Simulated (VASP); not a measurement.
# BeTe (F-43m) in VASP: phonons with PBE

Aim: the phonons of BeTe with PBE.

Everything below comes from runs of VASP 6.6.1. Logs are shortened: lines on timing, memory, paths and dates and some standing lists are left out, and cuts for length are marked.

## 1. The cell of the first run

Symmetry: F-43m, No. 216, cubic system. The conventional cell has a = 5.664 Å, b = 5.664 Å, c = 5.664 Å, α = 90.00°, β = 90.00°, γ = 90.00°. Be (site symmetry -43m) is surrounded by 4 Te at 2.45 Å. Te (site symmetry -43m) has 4 Be at 2.45 Å as nearest neighbours.

## 2. Phonons, PBE (phonons, cell charge 0.02 on a uniform background (positive: holes))

File INCAR:

```
PREC = Accurate ; ENCUT = 520
EDIFF = 1E-8 ; ISMEAR = -1
SIGMA = 0.026 ; LREAL = F
LASPH = T ; NELM = 60
ALGO = Normal ; ISIF = 2
LWAVE = F ; LCHARG = F
GGA = PE ; NBANDS = 11
NELECT = 7.98 ; IBRION = 8
NSW = 1
```

File KPOINTS:

```
Automatic mesh
0
Gamma
  10 10 10
```

File POSCAR:

```
BeTe
1.0
    0.0000000000      2.8318744320      2.8318744320
    2.8318744320      0.0000000000      2.8318744320
    2.8318744320      2.8318744320      0.0000000000
Be Te
1 1
Direct
    0.0000000000      0.0000000000      0.0000000000
    0.7500000000      0.7500000000      0.7500000000
```

Potentials or basis: VASP PAW PBE potentials, release 64 (Be, Te).

On the command line:

```bash
cat potpaw_PBE.64/Be/POTCAR potpaw_PBE.64/Te/POTCAR > POTCAR
mpirun -np 1 vasp_std > vasp.out
```

OUTCAR:

```text
PREC = Accurate
   ENCUT = 520
   EDIFF = 1E-8
   ISMEAR = -1
   LREAL = F
   LASPH = T
   NELM = 60
   ISIF = 2
   GGA = PE
   NELECT = 7.98
   IBRION = 8
   NSW = 1

 ion  position               nearest neighbor table
   1  0.000  0.000  0.000-   2 2.45   2 2.45   2 2.45   2 2.45
   2  0.750  0.750  0.750-   1 2.45   1 2.45   1 2.45   1 2.45

  LATTYP: Found a face centered cubic cell.
 ALAT       =     5.6637488640

  Lattice vectors:

 A1 = (   0.0000000000,   2.8318744320,   2.8318744320)
 A2 = (   2.8318744320,   0.0000000000,   2.8318744320)
 A3 = (   2.8318744320,   2.8318744320,   0.0000000000)

Analysis of symmetry for initial positions (statically):
=====================================================================
 Subroutine PRICEL returns:
 Original cell was already a primitive cell.

 Routine SETGRP: Setting up the symmetry group for a
 face centered cubic supercell.

 Subroutine GETGRP returns: Found 24 space group operations
 (whereof 24 operations were pure point group operations)
 out of a pool of 48 trial point group operations.

The static configuration has the point symmetry T_d .

Analysis of symmetry for dynamics (positions and initial velocities):
=====================================================================
 Subroutine PRICEL returns:
 Original cell was already a primitive cell.

 Routine SETGRP: Setting up the symmetry group for a
 face centered cubic supercell.

 Subroutine GETGRP returns: Found 24 space group operations
 (whereof 24 operations were pure point group operations)
 out of a pool of 48 trial point group operations.

The dynamic configuration has the point symmetry T_d .

 Subroutine INISYM returns: Found 24 space group operations
 (whereof 24 operations are pure point group operations),
 and found     1 'primitive' translations

----------------------------------------------------------------------------------------

                                     Primitive cell

  volume of cell :      45.4205

  direct lattice vectors                    reciprocal lattice vectors
     0.000000000  2.831874432  2.831874432    -0.176561501  0.176561501  0.176561501
     2.831874432  0.000000000  2.831874432     0.176561501 -0.176561501  0.176561501
     2.831874432  2.831874432  0.000000000     0.176561501  0.176561501 -0.176561501

  length of vectors
     4.004875229  4.004875229  4.004875229     0.305813490  0.305813490  0.305813490

  position of ions in fractional coordinates (direct lattice)
     0.000000000  0.000000000  0.000000000
     0.750000000  0.750000000  0.750000000

  ion indices of the primitive-cell ions
   primitive index   ion index
                 1           1
                 2           2

----------------------------------------------------------------------------------------

 KPOINTS: Automatic mesh

Automatic generation of k-mesh.
 Grid dimensions read from file:
 generate k-points for:   10   10   10

 Generating k-lattice:

  Cartesian coordinates                     Fractional coordinates (reciprocal lattice)
    -0.017656150  0.017656150  0.017656150     0.100000000  0.000000000  0.000000000
     0.017656150 -0.017656150  0.017656150     0.000000000  0.100000000  0.000000000
     0.017656150  0.017656150 -0.017656150     0.000000000  0.000000000  0.100000000

  Length of vectors
     0.030581349  0.030581349  0.030581349

  Shift w.r.t. Gamma in fractional coordinates (k-lattice)
     0.000000000  0.000000000  0.000000000

 Subroutine IBZKPT returns following result:
[... 77 lines left out ...]
   IVDW    =     0    specifies the selected vdW correction
   LEPSILON=     F    determine dielectric tensor
   LRPA    =     F    only Hartree local field effects (RPA)
 non-spin polarized calculation
  energy-cutoff  :      520.00
  volume of cell :       45.42
 maximum number of plane-waves:      1243
 NGX is ok and might be reduce to    30
   NGX = 15   NGY = 15   NGZ = 15

--------------------------------------- Ionic step        1  -------------------------------------------

 number of electron       7.9800000 magnetization

 Free energy of the ion-electron system (eV)
  ---------------------------------------------------
  ext. energy  EPLUGINS =         0.00000000
  ---------------------------------------------------
  free energy    TOTEN  =        -7.72176702 eV

  energy without entropy =       -7.72094416  energy(sigma->0) =       -7.72135559

 E-fermi :   4.7757     XC(G=0):  -8.9818

 val. band max:        4.7509410637   @ k =   0.1000   0.0000   0.0000
 cond. band min:       4.9039194256   @ k =   0.0000   0.0000   0.0000
 fundamental gap:      0.1529783619
 Fermi energy:         4.7757489498

 k-point     1 :       0.0000    0.0000    0.0000
  band No.  band energies     occupation
      1      -7.2821      2.00000
      2       4.9039      0.01435
      3       4.9039      0.01435
      4       4.9039      0.01435
      5       8.5354      0.00000
      6       8.5354      0.00000
      7       8.5354      0.00000
      8       8.6093      0.00000
      9      13.2109      0.00000
     10      15.1211      0.00000
     11      15.1211      0.00000
[... 309 lines left out ...]
 k-point    24 :       0.4000    0.3000    0.0000
  band No.  band energies     occupation
      1      -5.9766      2.00000
      2       0.7141      2.00000
      3       2.4716      2.00000
      4       2.7354      2.00000
      5       7.4379      0.00000
      6       8.6135      0.00000
      7      12.3853      0.00000
      8      12.5854      0.00000
      9      15.4655      0.00000
     10      16.7065      0.00000
     11      17.0956      0.00000

 [... further k-points ...]
[... 5 lines left out ...]
  --------------------------------------------------------------------------------------
  -------------------------------------------------------------------------------------
  Total       -0.1776442     -0.1776442     -0.1776442      0.0000000      0.0000000      0.0000000
  in kB       -6.2662791     -6.2662791     -6.2662791      0.0000000      0.0000000      0.0000000
  external PRESSURE =      -6.2662791 kB  Pullay stress =       0.0000000 kB

 VOLUME and BASIS-vectors are now :
 -----------------------------------------------------------------------------
  energy-cutoff  :      520.00
  volume of cell :       45.42
      direct lattice vectors                 reciprocal lattice vectors
     0.000000000  2.831874432  2.831874432    -0.176561501  0.176561501  0.176561501
     2.831874432  0.000000000  2.831874432     0.176561501 -0.176561501  0.176561501
     2.831874432  2.831874432  0.000000000     0.176561501  0.176561501 -0.176561501

 POSITION                                       TOTAL-FORCE (eV/Angst)
 -----------------------------------------------------------------------------------
      0.00000      0.00000      0.00000        -0.000000     -0.000000      0.000000
      4.24781      4.24781      4.24781         0.000000      0.000000     -0.000000
 -----------------------------------------------------------------------------------
    total drift:                               -0.000000     -0.000000     -0.000000

  FREE ENERGIE OF THE ION-ELECTRON SYSTEM (eV)
  ---------------------------------------------------
  free  energy   TOTEN  =        -7.7217670185 eV

  energy  without entropy=       -7.7209441558  energy(sigma->0) =       -7.72135559

[... ionic steps 2 to 3 ...]

--------------------------------------- Ionic step        4  -------------------------------------------

------------------------ aborting loop because EDIFF is reached ----------------------------------------

[... ionic steps 5 to 6 ...]

--------------------------------------- Ionic step        7  -------------------------------------------

 Free energy of the ion-electron system (eV)
  ---------------------------------------------------
  ---------------------------------------------------
  free energy    TOTEN  =        -0.04492541 eV

  energy without entropy =       -0.04492541

------------------------ aborting loop because EDIFF is reached ----------------------------------------

 INTERNAL STRAIN TENSOR  FOR ION    2  DIRECTION 1   (eV/Angst):
 -----------------------------------------------------------------------------
    -0.00548  0.00000  0.00000
     0.00000  0.00582  4.88342
     0.00000  4.88342  0.00582

 INTERNAL STRAIN TENSOR FOR ION    2 for displacements in x,y,z  (eV/Angst):
          X           Y           Z          XY          YZ          ZX
  --------------------------------------------------------------------------------
  x     0.00000     0.00000     0.00000     0.00000     4.88342     0.00000
  y    -0.00000     0.00000    -0.00000     0.00000     0.00000     4.88342
  z     0.00000     0.00000     0.00000     4.88342     0.00000     0.00000

 SECOND DERIVATIVES (NOT SYMMETRIZED)
 ------------------------------------
               1X          1Y          1Z          2X          2Y          2Z
  1X    -4.994998    0.000000    0.000000    4.994998    0.000000    0.000000
  1Y     0.000000   -4.994998    0.000000    0.000000    4.994998    0.000000
  1Z     0.000000    0.000000   -4.994998    0.000000    0.000000    4.994998
  2X     4.997005    0.000000    0.000000   -4.997005    0.000000    0.000000
  2Y     0.000000    4.997005    0.000000    0.000000   -4.997005    0.000000
  2Z     0.000000    0.000000    4.997005    0.000000    0.000000   -4.997005

 Eigenvectors and eigenvalues of the dynamical matrix
 ----------------------------------------------------

   1 f  =   12.042319 THz    75.664120 2PiTHz  401.688516 cm-1    49.803006 meV
             X         Y         Z           dx          dy          dz
      0.000000  0.000000  0.000000     0.966437    0.000000    0.000000
      4.247812  4.247812  4.247812    -0.256904    0.000000    0.000000
[... 21 lines left out ...]
   6 f/i=    0.000601 THz     0.003773 2PiTHz    0.020031 cm-1     0.002483 meV
             X         Y         Z           dx          dy          dz
      0.000000  0.000000  0.000000    -0.252289   -0.039961    0.027441
      4.247812  4.247812  4.247812    -0.949076   -0.150329    0.103228

--------------------------------------------------------------------------------------------------------

 ELASTIC MODULI CONTR FROM IONIC RELAXATION (kBar)
 Direction    XX          YY          ZZ          XY          YZ          ZX
 --------------------------------------------------------------------------------
 XX          -0.0000     -0.0000     -0.0000     -0.0000      0.0000      0.0000
 YY          -0.0000     -0.0000     -0.0000     -0.0000     -0.0000     -0.0000
 ZZ          -0.0000     -0.0000     -0.0000     -0.0000     -0.0000      0.0000
 XY          -0.0000     -0.0000      0.0000   -176.4171     -0.0000     -0.0000
 YZ          -0.0000     -0.0000     -0.0000     -0.0000   -176.4171     -0.0000
 ZX           0.0000     -0.0000      0.0000     -0.0000     -0.0000   -176.4171
 --------------------------------------------------------------------------------
```

Wall time 1.9 min (1 thread of Intel Xeon 6975P-C (Granite Rapids), shared host); peak memory 0.35 GiB.

What came out:

| Property | Result |
| --- | --- |
| Highest phonon frequency at Γ, LO-TO splitting left out | 402 cm⁻¹ |

Phonon frequencies in cm⁻¹ (negative: imaginary):
```
              q point        frequencies
(0.000, 0.000, 0.000)  0 0 0 402 402 402
```

Caveat: the cell carries a net charge on a neutralising background, which shifts energy and pressure; the cell is charged against a uniform background, so pressure and absolute levels hang on convention.
